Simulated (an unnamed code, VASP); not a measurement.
# Si17C48O34 (amorphous SiO2 against graphene, 6.1 A) in two plane-wave programs

One calculation is typed for both programs; each brings its own data sets. How far apart do they land? Of the first pair: The structure shown is the start of the unnamed-code relaxation below; VASP solves that cell, so the two are compared at the walk's first step.

Method: plane waves, with VASP 6.6.1 beside it; PBE with D3(BJ), in the unnamed code.

## (1) The starting structure

The cell holds 99 atoms: 48 C, 17 Si and 34 O. Cell: a = 9.864 Å, b = 12.814 Å, c = 10.111 Å, α = 90.0°, β = 90.0°, γ = 90.0°. It derives from C (one layer of graphene (a = 2.466 A), 4 x 3 rectangular cells). A slab of one layer of graphene (a = 2.466 A), 4 x 3 rectangular cells. 51 atoms (17 Si, 34 O) packed at random between the slab and its periodic image at 2.2 g/cm^3 (a layer of 6.1 A) and pushed apart as soft spheres. Langevin MD at fixed cell with the MACE-MP-0b2 small potential (Batatia et al., arXiv:2401.00096), steps of 1.5 fs: 0.63 ps at 3200 K with the crystal held, 3200 to 1100 K in 1.8 ps with the crystal held, 1100 to 300 K in 0.9 ps with its inner planes held; soft walls kept the melt off the sheet. Then all atoms and the cell's height relaxed. The structure's axis is c.

## (2) the unnamed code: relaxation, PBE with D3(BJ)

The unnamed code runs on its default PAW (the set named soft_2) files.

The two programs are compared at the cell with which this relaxation starts, whose forces are those of its first step.

input.yaml

```yaml
crystal:
  lattice:
    - [9.864, 0.0, 0.0]
    - [0.0, 12.81371, 0.0]
    - [0.0, 0.0, 10.11058]
  atoms:
    - { symbol: C, position: [0.99885, 0.99776, 0.0754] }
    - { symbol: C, position: [0.12414, 0.05321, 0.0761] }
    - { symbol: C, position: [0.12409, 0.16411, 0.08504] }
    - { symbol: C, position: [0.99919, 0.21959, 0.09138] }
    - { symbol: C, position: [0.99915, 0.33073, 0.09599] }
    - { symbol: C, position: [0.12428, 0.38641, 0.09428] }
    - { symbol: C, position: [0.12436, 0.49764, 0.0907] }
    - { symbol: C, position: [0.99921, 0.55317, 0.08777] }
    - { symbol: C, position: [0.99914, 0.66428, 0.08032] }
    - { symbol: C, position: [0.124, 0.71971, 0.07354] }
    - { symbol: C, position: [0.12409, 0.83075, 0.06778] }
    - { symbol: C, position: [0.99885, 0.88647, 0.07148] }
    - { symbol: C, position: [0.24945, 0.99753, 0.07379] }
    - { symbol: C, position: [0.37416, 0.05302, 0.08318] }
    - { symbol: C, position: [0.37412, 0.16409, 0.09171] }
    - { symbol: C, position: [0.24911, 0.21975, 0.09136] }
    - { symbol: C, position: [0.24924, 0.33088, 0.09677] }
    - { symbol: C, position: [0.37401, 0.38639, 0.10233] }
    - { symbol: C, position: [0.37394, 0.49763, 0.09541] }
    - { symbol: C, position: [0.24924, 0.55322, 0.08843] }
    - { symbol: C, position: [0.2492, 0.66404, 0.07792] }
    - { symbol: C, position: [0.3742, 0.71967, 0.07627] }
    - { symbol: C, position: [0.37438, 0.831, 0.07451] }
    - { symbol: C, position: [0.24922, 0.88652, 0.06923] }
    - { symbol: C, position: [0.49879, 0.99726, 0.08485] }
    - { symbol: C, position: [0.62391, 0.05303, 0.09089] }
    - { symbol: C, position: [0.62413, 0.16399, 0.09961] }
    - { symbol: C, position: [0.499, 0.2194, 0.10132] }
    - { symbol: C, position: [0.49901, 0.33066, 0.1064] }
    - { symbol: C, position: [0.62411, 0.3863, 0.10612] }
[... 63 atom lines left out ...]
    - { symbol: O, position: [0.34688, 0.57885, 0.72537] }
    - { symbol: O, position: [0.34646, 0.25136, 0.68499] }
    - { symbol: O, position: [0.9712, 0.82526, 0.58476] }
    - { symbol: O, position: [0.13188, 0.83938, 0.38916] }
    - { symbol: O, position: [0.841, 0.2939, 0.67616] }
    - { symbol: O, position: [0.61128, 0.60802, 0.43655] }
kpoints:
  mp_grid: { grid: [2, 1, 2] }
hamiltonian:
  xc: pbe
  dispersion: d3bj
scf:
  occupations: { method: fermi_dirac, width: 0.1 }
output:
  forces: true
relax:
  f_tol: 0.08
  max_steps: 90
  cell: { fix: [a, b, alpha, beta, gamma] }
```

The run is started by

```sh
$ dft run input.yaml --threads 4 --pin off --max-ram 8192MiB --backend cpu --events-out ev --progress --plain --runs-dir out
```

Numbers of over 12 decimals in the logs are rounded to 6 here.

Output:

```text
Engine: dft, x86_64-unknown-linux-gnu
Pseudopotentials: kind: paw
Pseudopotential: C, paw, valence charge 4, recommended cutoff 420 eV (normal), C.paw
Pseudopotential: Si, paw, valence charge 4, recommended cutoff 420 eV (normal), Si.paw
Pseudopotential: O, paw, valence charge 6, recommended cutoff 420 eV (normal), O.paw
Functional definition: PBE
  parameter kappa = 0.804
  parameter beta = 0.066725
  exchange = pbe_x(kappa = kappa, mu = beta*pi^2/3)
  correlation = pbe_c(beta = beta)
Crystal: 99 atoms, lattice volume = 1277.921 Å³
Basis set: ecut = 420 eV, 24991 PW (Γ), exchange–correlation on 144×180×144 points (8 copies of the dense FFT grid, shifted against one another)
Bands: 331, of which v1, the nominal top of the filled ones, is band 232 counted from 1 (231 counted from 0)
Symmetry: 1 space group operations
Space group: P1 (ITA 1), of the structure as read, at distance tolerance 1.1e-4 Å
k-points: 4
Non-local potential: C, projectors of the file, l = 0: 2, l = 1: 2, l = 2: 1
Non-local potential: Si, projectors of the file, l = 0: 2, l = 1: 2, l = 2: 2
Non-local potential: O, projectors of the file, l = 0: 2, l = 1: 2, l = 2: 1
PAW form: soft (Blöchl's): semilocal exchange-correlation on the pseudo side does not see the compensation charge
PAW one-centre angular grid: C, 110 points (default); XC on 64 Gauss nodes
PAW one-centre angular grid: Si, 110 points (default); XC on 64 Gauss nodes
PAW one-centre angular grid: O, 110 points (default); XC on 64 Gauss nodes
Initial density: superposition of atomic densities (neutral atoms: chi_scale 0, normalization atom), corrected by the library's trained network
Initial wavefunctions: pseudopotential atomic-orbital guess
Functional: x = pbe(κ = 0.804, μ = 0.219515), c = pbe(β = 0.066725)
SCF iter   1: F=—  HF=-42203.285851 eV  |F-HF|=—  |Δ(HF+E_count)|=         —  Δρ=4.01e-3  dr2=6.63e-1  ethr=1.77e-3  ⟨swp⟩=5.0  Hψ=5800  notcnv=0  defer=294
preconditioner: auto → Resta (q_TF=auto, 2.304 Å⁻¹)  ε∞=3.1  [insulator: Δε(μ)=1.205 eV  Ē_g=15.557 eV  σ=0.100 eV  W_gap=1.00  n_scr=252 (ndim 8)  ℏωp=22.4 eV  f_vac=0.228  D(μ)=0.09/eV (n_scr^D=0)  ε∞_Penn≈3.1]
SCF iter   2: F=—  HF=-42203.118622 eV  |F-HF|=—  |Δ(HF+E_count)|=   1.67e-1  Δρ=1.94e-3  dr2=2.22e-1  ethr=1.43e-4  ⟨swp⟩=2.0  Hψ=2190  notcnv=0  defer=306
SCF iter   3: F=—  HF=-42203.026332 eV  |F-HF|=—  |Δ(HF+E_count)|=   9.23e-2  Δρ=1.22e-3  dr2=5.92e-2  ethr=4.79e-5  ⟨swp⟩=2.0  Hψ=1738  notcnv=0  defer=306
SCF iter   4: F=—  HF=-42203.001889 eV  |F-HF|=—  |Δ(HF+E_count)|=   2.44e-2  Δρ=5.50e-4  dr2=7.56e-3  ethr=1.28e-5  ⟨swp⟩=2.0  Hψ=2079  notcnv=0  defer=328
SCF iter   5: F=—  HF=-42202.999582 eV  |F-HF|=—  |Δ(HF+E_count)|=   2.31e-3  Δρ=4.43e-4  dr2=2.28e-3  ethr=1.63e-6  ⟨swp⟩=2.0  Hψ=1919  notcnv=0  defer=328
SCF iter   6: F=—  HF=-42202.999043 eV  |F-HF|=—  |Δ(HF+E_count)|=   5.39e-4  Δρ=1.04e-4  dr2=1.49e-4  ethr=4.92e-7  ⟨swp⟩=2.0  Hψ=1917  notcnv=0  defer=328
SCF iter   7: F=—  HF=-42202.999061 eV  |F-HF|=—  |Δ(HF+E_count)|=   1.86e-5  Δρ=4.84e-5  dr2=3.26e-5  ethr=3.22e-8  ⟨swp⟩=2.0  Hψ=1803  notcnv=0  defer=328
SCF iter   8: F=—  HF=-42202.999833 eV  |F-HF|=—  |Δ(HF+E_count)|=   7.71e-4  Δρ=2.06e-5  dr2=4.99e-6  ethr=7.03e-9  ⟨swp⟩=2.0  Hψ=2027  notcnv=0  defer=329
SCF iter   9: F=—  HF=-42202.999833 eV  |F-HF|=—  |Δ(HF+E_count)|=   6.74e-8  Δρ=6.25e-6  dr2=4.72e-7  ethr=1.07e-9  ⟨swp⟩=2.0  Hψ=1875  notcnv=0  defer=329
SCF iter  10: F=-42202.999833 eV  HF=-42202.999833 eV  |F-HF|=1.02e-8  |Δ(HF+E_count)|=   1.86e-7  Δρ=2.85e-6  dr2=9.87e-8  ethr=2.16e-11  ⟨swp⟩=5.0  Hψ=4515  notcnv=0
SCF 1 converged in 10 iterations: F = -42202.999833 eV  dr2 = 9.87e-8
  greatest PAW one-centre occupation: 0.868 electrons in one spin orbital (limit 2), on the O atom at site 88 (counted from 0), in its partial waves of l = 0
relax step   1: F+E_penalty+E_count = -42202.99983315 eV  Δ(F+E_penalty+E_count) = +0.000e0 eV  max|allowed force component| = 1.173e0 eV/Å  Δτ_max = 0.0000 Å  P = -1.494 GPa  Ω = 1277.921 Å³  fix = [a, b, alpha, beta, gamma]  reactions: a -2.009, b -2.735 GPa; alpha +0.162, beta +0.037, gamma -2.676 GPa/rad  (10 SCF iters, dr2 threshold 1.00e-7 eV, accepted)
Crystal: 99 atoms, lattice volume = 1240.953 Å³
Basis set: ecut = 420 eV, 24279 PW (Γ), exchange–correlation on 144×180×144 points (8 copies of the dense FFT grid, shifted against one another)
Initial density: handed on by an earlier stage of this run
Initial wavefunctions: those handed on with the density
iter 1 solved again at ethr=8.64e-4 eV; its pass at ethr=3.10e-3 eV (dr2=4.01e0 eV) is discarded
SCF iter   1: F=—  HF=-42204.378629 eV  |F-HF|=—  |Δ(HF+E_count)|=         —  Δρ=2.04e-2  dr2=4.08e0  ethr=8.64e-4  ⟨swp⟩=7.0  Hψ=7134  notcnv=0  defer=31
[...]
max |Σ_I F_I| component: 8.28e-6 eV/Å
--- Stress (GPa, compression-positive) ---
       -2.001543       2.745889       0.032375
        2.745889      -2.781303      -0.022790
        0.032374      -0.022790      -0.037974
  P = ⅓ Tr σ = -1.6069 GPa (-16.069 kbar)
--- Relaxed structure (10 steps of the walk, 9 accepted, 2 SCFs on fresh bases) ---
  F+E_penalty+E_count = -42203.30386978 eV   max|allowed force component| = 4.551e-2 eV/Å   (the final SCF, on the basis selected at the relaxed cell)
  cell:  # Å, volume = 1258.4642 Å³
    - [9.864, 0, 0]
    - [0, 12.81371, 0]
    - [0, 0, 9.956642]
  atoms:
    - { symbol: C, position: [0.981112, 0.980024, 0.081876] }
    - { symbol: C, position: [0.106158, 0.035481, 0.083885] }
    - { symbol: C, position: [0.106142, 0.146696, 0.089646] }
    - { symbol: C, position: [0.981179, 0.202189, 0.092345] }
    - { symbol: C, position: [0.981171, 0.313360, 0.093540] }
    - { symbol: C, position: [0.106085, 0.368714, 0.092018] }
    - { symbol: C, position: [0.106054, 0.479830, 0.088730] }
    - { symbol: C, position: [0.981144, 0.535238, 0.087647] }
    - { symbol: C, position: [0.981124, 0.646390, 0.083458] }
    - { symbol: C, position: [0.106083, 0.701923, 0.079197] }
    - { symbol: C, position: [0.106085, 0.813153, 0.075924] }
    - { symbol: C, position: [0.981091, 0.868671, 0.078771] }
    - { symbol: C, position: [0.231116, 0.979942, 0.081587] }
    - { symbol: C, position: [0.356067, 0.035423, 0.087462] }
    - { symbol: C, position: [0.356069, 0.146661, 0.092751] }
    - { symbol: C, position: [0.231117, 0.202127, 0.092615] }
    - { symbol: C, position: [0.231062, 0.313351, 0.094053] }
    - { symbol: C, position: [0.356080, 0.368714, 0.096302] }
    - { symbol: C, position: [0.356063, 0.479858, 0.092708] }
    - { symbol: C, position: [0.231057, 0.535220, 0.087486] }
    - { symbol: C, position: [0.231098, 0.646449, 0.081719] }
    - { symbol: C, position: [0.356067, 0.701859, 0.080625] }
    - { symbol: C, position: [0.356135, 0.813188, 0.078802] }
    - { symbol: C, position: [0.231151, 0.868715, 0.076581] }
[...]
- { symbol: C, position: [0.731201, 0.313368, 0.098926] }
    - { symbol: C, position: [0.856278, 0.368748, 0.095488] }
    - { symbol: C, position: [0.856252, 0.479868, 0.092334] }
    - { symbol: C, position: [0.731206, 0.535252, 0.092571] }
    - { symbol: C, position: [0.731226, 0.646432, 0.087771] }
    - { symbol: C, position: [0.856142, 0.701893, 0.084451] }
    - { symbol: C, position: [0.856073, 0.813157, 0.082644] }
    - { symbol: C, position: [0.731212, 0.868594, 0.085613] }
    - { symbol: Si, position: [0.494043, 0.519491, 0.704035] }
    - { symbol: Si, position: [0.148016, 0.446503, 0.496069] }
    - { symbol: Si, position: [0.498702, 0.337117, 0.673382] }
    - { symbol: Si, position: [0.927998, 0.375934, 0.537748] }
    - { symbol: Si, position: [0.946432, 0.728637, 0.648467] }
    - { symbol: Si, position: [0.766357, 0.209066, 0.676606] }
    - { symbol: Si, position: [0.231876, 0.645083, 0.639577] }
    - { symbol: Si, position: [0.998343, 0.154245, 0.520827] }
    - { symbol: Si, position: [0.274500, 0.239770, 0.549389] }
    - { symbol: Si, position: [0.713463, 0.939626, 0.432227] }
    - { symbol: Si, position: [0.563977, 0.737147, 0.453822] }
    - { symbol: Si, position: [0.733268, 0.566716, 0.548213] }
    - { symbol: Si, position: [0.454335, 0.048443, 0.497465] }
    - { symbol: Si, position: [0.687580, 0.827419, 0.707594] }
    - { symbol: Si, position: [0.636958, 0.018225, 0.731692] }
    - { symbol: Si, position: [0.016581, 0.918666, 0.446866] }
    - { symbol: Si, position: [0.295016, 0.829976, 0.456898] }
    - { symbol: O, position: [0.723640, 0.937371, 0.607115] }
    - { symbol: O, position: [0.852295, 0.119348, 0.589570] }
    - { symbol: O, position: [0.498272, 0.049659, 0.657550] }
    - { symbol: O, position: [0.251691, 0.346307, 0.460663] }
    - { symbol: O, position: [0.642968, 0.575942, 0.689891] }
    - { symbol: O, position: [0.219684, 0.562773, 0.514223] }
    - { symbol: O, position: [0.266797, 0.765745, 0.595530] }
    - { symbol: O, position: [0.135856, 0.185958, 0.604836] }
    - { symbol: O, position: [0.949509, 0.261388, 0.445735] }
    - { symbol: O, position: [0.063880, 0.413632, 0.633582] }
    - { symbol: O, position: [0.824932, 0.769283, 0.755174] }
    - { symbol: O, position: [0.365390, 0.943240, 0.479196] }
    - { symbol: O, position: [0.785049, 0.449476, 0.521733] }
    - { symbol: O, position: [0.715263, 0.118152, 0.792184] }
    - { symbol: O, position: [0.866539, 0.937901, 0.374361] }
    - { symbol: O, position: [0.657793, 0.827006, 0.385961] }
    - { symbol: O, position: [0.368682, 0.153192, 0.462873] }
    - { symbol: O, position: [0.080102, 0.668198, 0.710510] }
    - { symbol: O, position: [0.618385, 0.256235, 0.630241] }
    - { symbol: O, position: [0.510592, 0.416534, 0.806713] }
    - { symbol: O, position: [0.626189, 0.909660, 0.819399] }
    - { symbol: O, position: [0.411961, 0.752734, 0.390093] }
    - { symbol: O, position: [0.600546, 0.032586, 0.412792] }
    - { symbol: O, position: [0.479724, 0.439984, 0.571265] }
    - { symbol: O, position: [0.863491, 0.647619, 0.553484] }
    - { symbol: O, position: [0.057959, 0.041289, 0.462497] }
    - { symbol: O, position: [1.013703, 0.446205, 0.403095] }
    - { symbol: O, position: [0.573558, 0.768606, 0.618255] }
    - { symbol: O, position: [0.362813, 0.598488, 0.728209] }
    - { symbol: O, position: [0.361548, 0.267953, 0.684023] }
    - { symbol: O, position: [0.983870, 0.839732, 0.573999] }
    - { symbol: O, position: [0.149750, 0.857498, 0.380518] }
    - { symbol: O, position: [0.864511, 0.307595, 0.686212] }
    - { symbol: O, position: [0.628132, 0.621064, 0.435458] }
```

Wall time 5.6 min (4 threads of Intel Xeon Platinum 8488C (Sapphire Rapids), shared host); peak memory 6 GiB.

## (3) VASP: single point, PBE with D3(BJ), start cell, pair 1

The same cell, functional, mesh and smearing now go to VASP, with its own data sets.

Lines of VASP's logs that name or quote its potential files are left out.

INCAR

```
SYSTEM = Si17C48O34
PREC = Accurate
ENCUT = 520
EDIFF = 1E-06
NELM = 120
ISMEAR = -1
SIGMA = 0.1
LREAL = Auto
ALGO = Normal
GGA = PE
IVDW = 12
NBANDS = 304
LORBIT = 11
LWAVE = .FALSE.
LCHARG = .FALSE.
ISIF = 2
LASPH = .TRUE.
GGA_COMPAT = .FALSE.
EFERMI = MIDGAP
KPAR = 4
```

POSCAR

```
Si17C48O34
1.0
    9.8640000000      0.0000000000      0.0000000000
    0.0000000000     12.8137100000      0.0000000000
    0.0000000000      0.0000000000     10.1105800000
C Si O
48 17 34
Direct
    0.9988544201      0.9977594311      0.0753962681
    0.1241382806      0.0532086336      0.0760985028
    0.1240875912      0.1641132818      0.0850396318
    0.9991889700      0.2195929204      0.0913795252
    0.9991484185      0.3307316929      0.0959885585
    0.1242802109      0.3864064350      0.0942774796
    0.1243613139      0.4976388571      0.0906970718
    0.9992092457      0.5531731247      0.0877694455
    0.9991382806      0.6642806806      0.0803218015
    0.1239963504      0.7197134944      0.0735368297
    0.1240875912      0.8307508130      0.0677804834
    0.9988544201      0.8864723800      0.0714795788
    0.2494525547      0.9975331110      0.0737939861
    0.3741585564      0.0530213342      0.0831801934
    0.3741180049      0.1640898694      0.0917059160
    0.2491078670      0.2197490032      0.0913597440
    0.2492396594      0.3308799715      0.0967699182
    0.3740064882      0.3863908267      0.1023284520
    0.3739355231      0.4976310530      0.0954050114
    0.2492396594      0.5532199496      0.0884321176
    0.2491991079      0.6640387522      0.0779183786
    0.3741991079      0.7196666695      0.0762666435
    0.3743815896      0.8310005455      0.0745061114
    0.2492193836      0.8865192048      0.0692344059
    0.4987935929      0.9972599661      0.0848517098
    0.6239051095      0.0530291383      0.0908948844
    0.6241281427      0.1639884155      0.0996085289
    0.4989963504      0.2193978169      0.1013196078
    0.4990064882      0.3306614556      0.1064033913
    0.6241078670      0.3862971770      0.1061165630
[... 63 atom lines left out ...]
    0.3468775345      0.5788487487      0.7253688710
    0.3464618816      0.2513635785      0.6849854311
    0.9711982968      0.8252566977      0.5847636832
    0.1318836172      0.8393821930      0.3891567052
    0.8409975669      0.2938961472      0.6761629897
    0.6112834550      0.6080206279      0.4365526013
```

KPOINTS

```
Automatic mesh
0
Gamma
2 1 2
0 0 0
```

Potentials, in the order of the species: C, Si and O (PBE family, release 64).

The run is started by

```sh
$ mpirun -np 8 vasp_std
```

Output:

```text
[banner, memory and clock lines left out]
running    8 mpi-ranks, on    1 nodes
[...]
|                                                                             |
|           W    W    AA    RRRRR   N    N  II  N    N   GGGG   !!!           |
|           W    W   A  A   R    R  NN   N  II  NN   N  G    G  !!!           |
|           W    W  A    A  R    R  N N  N  II  N N  N  G       !!!           |
|           W WW W  AAAAAA  RRRRR   N  N N  II  N  N N  G  GGG   !            |
|           WW  WW  A    A  R   R   N   NN  II  N   NN  G    G                |
|           W    W  A    A  R    R  N    N  II  N    N   GGGG   !!!           |
|                                                                             |
|     For optimal performance we recommend to set                             |
|       NCORE = 2 up to number-of-cores-per-socket                            |
|     NCORE specifies how many cores store one orbital (NPAR=cpu/NCORE).      |
|     This setting can greatly improve the performance of VASP for DFT.       |
|     The default, NCORE=1 might be grossly inefficient on modern             |
|     multi-core architectures or massively parallel machines. Do your        |
|     Unfortunately you need to use the default for GW and RPA                |
|     calculations (for HF NCORE is supported but not extensively tested      |
|     yet).                                                                   |
|                                                                             |

 LDA part: xc-table for (Slater+PW92), standard interpolation
 POSCAR, INCAR and KPOINTS ok, starting setup
[...]
entering main loop
       N       E                     dE             d eps       ncg     rms          rms(c)
DAV:   1     0.286694903359E+04    0.28669E+04   -0.23374E+05  2432   0.139E+03
DAV:   2    -0.621749979334E+03   -0.34887E+04   -0.33600E+04  2984   0.323E+02
DAV:   3    -0.908258485675E+03   -0.28651E+03   -0.28391E+03  2888   0.955E+01
DAV:   4    -0.914506226179E+03   -0.62477E+01   -0.62222E+01  2952   0.150E+01
[...]
DAV:  18    -0.832005066253E+03    0.72127E-05   -0.13056E-05  2760   0.111E-02    0.666E-03
DAV:  19    -0.832005063709E+03    0.25439E-05   -0.55559E-06  2640   0.819E-03    0.371E-03
DAV:  20    -0.832005063415E+03    0.29382E-06   -0.27030E-06  2392   0.517E-03
   1 F= -.84424300E+03 E0= -.84423969E+03  d E =-.661522E-02
```

OUTCAR, selected parts (step 3):

```text
  FREE ENERGIE OF THE ION-ELECTRON SYSTEM (eV)
  ---------------------------------------------------
  free  energy   TOTEN  =      -844.2430012436 eV

  energy  without entropy=     -844.2363860261  energy(sigma->0) =     -844.23969363

[... 1 further part left out ...]
```

The run ends at a pressure of -1.23 GPa, with forces up to 1.2 eV/Å.

(Continued in part 2 of 2.)

[Lines on the potential files, build, host, timing and source positions are cut from VASP's logs without a mark.]

[Logs are printed without paths, hosts, clocks, repeated set-up lines and the standing remarks that a program may print on its own settings, such as how far it seeks lower states.]

[Hosts, paths, dates, database ids (printed as entryN), source tags and the programs' standing remarks are cut or masked in the printed files.]

[VASP runs that did not converge can be left out without a line of their own.]
